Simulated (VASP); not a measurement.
# SrIr2 (Fd-3m) in VASP: notebook, part 2 of 2

VASP 6.6.1.

## Step 4: Single point, r2SCAN

This run uses another cell than the first one, of 19.00 Å³/atom.

POSCAR reads:

```
SrIr2
1.0
    0.0000000000      3.8483518418      3.8483518418
    3.8483518418      0.0000000000      3.8483518418
    3.8483518418      3.8483518418      0.0000000000
Sr Ir
2 4
Direct
    0.0000000000      0.0000000000      0.0000000000
    0.2500000000      0.2500000000      0.2500000000
    0.6250000000      0.6250000000      0.6250000000
    0.1250000000      0.6250000000      0.6250000000
    0.6250000000      0.6250000000      0.1250000000
    0.6250000000      0.1250000000      0.6250000000
```

INCAR.step1 reads:

```
PREC = Accurate
ENCUT = 520
ISMEAR = 0
SIGMA = 0.1
LREAL = F
LASPH = T
NELM = 80
NBANDS = 37
GGA = PE
ALGO = Normal
EDIFF = 1E-4
LWAVE = T
LCHARG = F
```

INCAR.step2 reads:

```
PREC = Accurate
ENCUT = 520
EDIFF = 1E-6
ISMEAR = 0
SIGMA = 0.1
LREAL = F
LASPH = T
NELM = 80
ALGO = Normal
ISIF = 2
LWAVE = F
LCHARG = F
METAGGA = R2SCAN
LMIXTAU = T
NBANDS = 37
ISTART = 1
```

KPOINTS reads:

```
Automatic mesh
0
Gamma
  8 8 8
```

Potentials or basis: VASP PAW PBE potentials, release 64 (Sr_sv, Ir).

Started as:

```bash
$ cat potpaw_PBE.64/Sr_sv/POTCAR potpaw_PBE.64/Ir/POTCAR > POTCAR
$ cp INCAR.step1 INCAR
$ mpirun -np 1 vasp_std > vasp.out
$ cp INCAR.step2 INCAR
$ mpirun -np 1 vasp_std > vasp.out
```

OUTCAR:

```text
PREC = Accurate
   ENCUT = 520
   EDIFF = 1E-6
   ISMEAR = 0
   LREAL = F
   LASPH = T
   NELM = 80
   ISIF = 2
   METAGGA = R2SCAN
   ISTART = 1

 ion  position               nearest neighbor table
   1  0.000  0.000  0.000-   3 3.19   5 3.19   6 3.19   3 3.19   4 3.19   5 3.19   3 3.19   4 3.19
                             6 3.19   4 3.19   5 3.19   6 3.19   2 3.33   2 3.33   2 3.33   2 3.33
   2  0.250  0.250  0.250-   4 3.19   5 3.19   6 3.19   3 3.19   4 3.19   6 3.19   3 3.19   4 3.19
                             5 3.19   3 3.19   5 3.19   6 3.19   1 3.33   1 3.33   1 3.33   1 3.33
   3  0.625  0.625  0.625-   4 2.72   5 2.72   6 2.72   5 2.72   6 2.72   4 2.72   1 3.19   2 3.19
                             1 3.19   2 3.19   1 3.19   2 3.19
   4  0.125  0.625  0.625-   3 2.72   5 2.72   6 2.72   3 2.72   5 2.72   6 2.72   2 3.19   1 3.19
                             1 3.19   2 3.19   2 3.19   1 3.19
   5  0.625  0.625  0.125-   3 2.72   3 2.72   4 2.72   6 2.72   6 2.72   4 2.72   1 3.19   2 3.19
                             1 3.19   2 3.19   1 3.19   2 3.19
   6  0.625  0.125  0.625-   3 2.72   5 2.72   3 2.72   4 2.72   5 2.72   4 2.72   2 3.19   1 3.19
                             2 3.19   2 3.19   1 3.19   1 3.19

  LATTYP: Found a face centered cubic cell.
 ALAT       =     7.6967036836

  Lattice vectors:

 A1 = (   0.0000000000,   3.8483518418,   3.8483518418)
 A2 = (   3.8483518418,   0.0000000000,   3.8483518418)
 A3 = (   3.8483518418,   3.8483518418,   0.0000000000)

Analysis of symmetry for initial positions (statically):
=====================================================================
 Subroutine PRICEL returns:
 Original cell was already a primitive cell.

 Routine SETGRP: Setting up the symmetry group for a
 face centered cubic supercell.

 Subroutine GETGRP returns: Found 48 space group operations
 (whereof 24 operations were pure point group operations)
 out of a pool of 48 trial point group operations.

The static configuration has the point symmetry T_d .
 The point group associated with its full space group is O_h .

Analysis of symmetry for dynamics (positions and initial velocities):
=====================================================================
 Subroutine PRICEL returns:
 Original cell was already a primitive cell.

 Routine SETGRP: Setting up the symmetry group for a
 face centered cubic supercell.

 Subroutine GETGRP returns: Found 48 space group operations
 (whereof 24 operations were pure point group operations)
 out of a pool of 48 trial point group operations.

The dynamic configuration has the point symmetry T_d .
 The point group associated with its full space group is O_h .

 Subroutine INISYM returns: Found 48 space group operations
 (whereof 24 operations are pure point group operations),
 and found     1 'primitive' translations

----------------------------------------------------------------------------------------

                                     Primitive cell

  volume of cell :     113.9867

  direct lattice vectors                    reciprocal lattice vectors
     0.000000000  3.848351842  3.848351842    -0.129925750  0.129925750  0.129925750
     3.848351842  0.000000000  3.848351842     0.129925750 -0.129925750  0.129925750
     3.848351842  3.848351842  0.000000000     0.129925750  0.129925750 -0.129925750

  length of vectors
     5.442391367  5.442391367  5.442391367     0.225038001  0.225038001  0.225038001

  position of ions in fractional coordinates (direct lattice)
     0.000000000  0.000000000  0.000000000
     0.250000000  0.250000000  0.250000000
     0.625000000  0.625000000  0.625000000
     0.125000000  0.625000000  0.625000000
     0.625000000  0.625000000  0.125000000
[... 44 lines left out ...]
  0.125000  0.125000  0.000000      6.000000
[... 16 lines left out ...]
  0.500000  0.250000  0.125000     48.000000
 -0.375000  0.250000  0.125000     24.000000
 [... further k-points ...]
   k-points           NKPTS =     29   k-points in BZ     NKDIM =     29   number of bands    NBANDS=     37
   number of dos      NEDOS =    301   number of ions     NIONS =      6
   total plane-waves  NPLWV =  64000
   dimension x,y,z NGX =    40 NGY =   40 NGZ =   40
   dimension x,y,z NGXF=    80 NGYF=   80 NGZF=   80
   ions per type =               2   4
   NGX,Y,Z   is equivalent  to a cutoff of  12.22, 12.22, 12.22 a.u.
   NGXF,Y,Z  is equivalent  to a cutoff of  24.44, 24.44, 24.44 a.u.
 SYSTEM =  unknown system
   PREC   = accura    normal or accurate (medium, high low for compatibility)
   ISTART =      1    job   : 0-new  1-cont  2-samecut
   ICHARG =      0    charge: 1-file 2-atom 10-const
   ISPIN  =      1    spin polarized calculation?
   LNONCOLLINEAR =      F non collinear calculations
   LSORBIT =      F    spin-orbit coupling
   LASPH  =      T    aspherical Exc in radial PAW
   ENCUT  =  520.0 eV  38.22 Ry    6.18 a.u.  10.12 10.12 10.12*2*pi/ulx,y,z
   NELM   =     80;   NELMIN=  2; NELMDL=  0     # of ELM steps
   EDIFF  = 0.1E-05   stopping-criterion for ELM
   LREAL  =      F    real-space projection
   EDIFFG = 0.1E-04   stopping-criterion for IOM
   NSW    =      0    number of steps for IOM
   IBRION =     -1    ionic relax: 0-MD 1-quasi-New 2-CG
   NFREE  =      0    steps in history (QN), initial steepest desc. (CG)
   ISIF   =      2    stress and relaxation
   ISYM   =      2    0-nonsym 1-usesym 2-fastsym
   POTIM  = 0.5000    time-step for ionic-motion
   TEBEG  =    0.0;   TEEND  =   0.0 temperature during run
   PSTRESS=    0.0 pullay stress
   NELECT =      56.0000    total number of electrons
   NUPDOWN=      -1.0000    fix difference up-down
   EMIN   =  10.00;   EMAX   =-10.00  energy-range for DOS
   EFERMI =   0.00;   METHOD = LEGACY
   ISMEAR =     0;   SIGMA  =   0.10  broadening in eV -4-tet -1-fermi 0-gaus
   EFERMI_NEDOS =   21; number of points for ismear=-14 and -15
   IALGO  =     38    algorithm
   IMIX   =      4    mixing-type and parameters
     AMIX     =   0.40;   BMIX     =  1.00
     AMIX_MAG =   1.60;   BMIX_MAG =  1.00
  volume/ion in A,a.u.               =      19.00       128.20
  Fermi-wavevector in a.u.,A,eV,Ry     =   1.291773  2.441096 22.703722  1.668676
  Thomas-Fermi vector in A             =   2.423522
   LORBIT       =      0    0 simple, 1 ext, 2 COOP (PROOUT), +10 PAW based schemes
   METAGGA = R2SCAN    functional components
   LHFCALC =     F    Hartree Fock is set to
   AEXX    =    0.0000 exact exchange contribution
   IVDW    =     0    specifies the selected vdW correction
   LEPSILON=     F    determine dielectric tensor
   LRPA    =     F    only Hartree local field effects (RPA)
 non-spin polarized calculation
 Gauss-broadening in eV      SIGMA  =   0.10
  energy-cutoff  :      520.00
  volume of cell :      113.99
 maximum number of plane-waves:      3119
   NGX = 21   NGY = 21   NGZ = 21

 number of electron      56.0000001 magnetization

 Free energy of the ion-electron system (eV)
  ---------------------------------------------------
  ext. energy  EPLUGINS =         0.00000000
  ---------------------------------------------------
  free energy    TOTEN  =      -241.72611264 eV

  energy without entropy =     -241.69423962  energy(sigma->0) =     -241.71017613

 E-fermi :   5.9742     XC(G=0): -12.7404

 val. band max:        5.9583986838   @ k =  -0.3750   0.3750   0.0000
 cond. band min:       5.9803828737   @ k =   0.5000   0.0000   0.0000
 fundamental gap:      0.0219841899
 Fermi energy:         5.9742005287

 k-point     1 :       0.0000    0.0000    0.0000
  band No.  band energies     occupation
      1     -29.5836      2.00000
      2     -29.3742      2.00000
      3     -11.3421      2.00000
      4     -11.3421      2.00000
      5     -11.3421      2.00000
      6     -10.8189      2.00000
[... 949 lines left out ...]
     36      10.3466      0.00000
     37      11.1661      0.00000

 [... further k-points ...]
[... 5 lines left out ...]
  --------------------------------------------------------------------------------------
  -------------------------------------------------------------------------------------
  Total        0.6153640      0.6153640      0.6153640      0.0000000      0.0000000      0.0000000
  in kB        8.6494467      8.6494467      8.6494467      0.0000000      0.0000000      0.0000000
  external PRESSURE =       8.6494467 kB  Pullay stress =       0.0000000 kB

 VOLUME and BASIS-vectors are now :
 -----------------------------------------------------------------------------
  energy-cutoff  :      520.00
  volume of cell :      113.99
      direct lattice vectors                 reciprocal lattice vectors
     0.000000000  3.848351842  3.848351842    -0.129925750  0.129925750  0.129925750
     3.848351842  0.000000000  3.848351842     0.129925750 -0.129925750  0.129925750
     3.848351842  3.848351842  0.000000000     0.129925750  0.129925750 -0.129925750

 POSITION                                       TOTAL-FORCE (eV/Angst)
 -----------------------------------------------------------------------------------
      0.00000      0.00000      0.00000        -0.000000     -0.000000     -0.000000
      1.92418      1.92418      1.92418        -0.000000      0.000000      0.000000
      4.81044      4.81044      4.81044         0.000000     -0.000000     -0.000000
      4.81044      2.88626      2.88626         0.000000     -0.000000     -0.000000
      2.88626      2.88626      4.81044         0.000000     -0.000000     -0.000000
      2.88626      4.81044      2.88626         0.000000     -0.000000     -0.000000
 -----------------------------------------------------------------------------------
    total drift:                                0.000000      0.000000      0.000000

  FREE ENERGIE OF THE ION-ELECTRON SYSTEM (eV)
  ---------------------------------------------------
  free  energy   TOTEN  =      -241.7261126399 eV

  energy  without entropy=     -241.6942396164  energy(sigma->0) =     -241.71017613
```

It took 3.8 min on 1 thread of Intel Xeon 6975P-C (Granite Rapids), shared host; peak memory 0.32 GiB.

What came out:

```
Free energy            : -241.7261 eV
Pressure               : 0.9 GPa
Band gap on the k mesh : zero (bands 28 and 29 overlap by 1.19 eV)
```

Caveat: the PAW data sets were made with another functional, which shifts forces and pressure a little; spin-orbit coupling is left out, which moves the levels of the heavy elements.

## Step 5: Summary

```csv
cell,gap on the mesh (eV),pressure (GPa)
"a = 5.331 Å, angles 60.0°, 6 atoms",none,12.8
"a = 5.387 Å, angles 60.0°, 6 atoms",none,6.3
"a = 5.442 Å, angles 60.0°, 6 atoms",none,0.9
```

Alike in all rows: task single point; level r2SCAN; potentials or basis VASP PAW PBE potentials, release 64 (Sr_sv, Ir); no spin polarisation; k mesh 8 × 8 × 8; cutoff (eV) 520; smearing gaussian 0.1 eV.

Caveats: the PAW data sets were made with another functional, which shifts forces and pressure a little; spin-orbit coupling is left out, which moves the levels of the heavy elements; the cell stands under pressure (at least some runs).

Total energies depend on the potentials used, so only differences within one code and one set of settings carry meaning.

The gap in the log of VASP goes by the Fermi energy; the results here count the filled bands.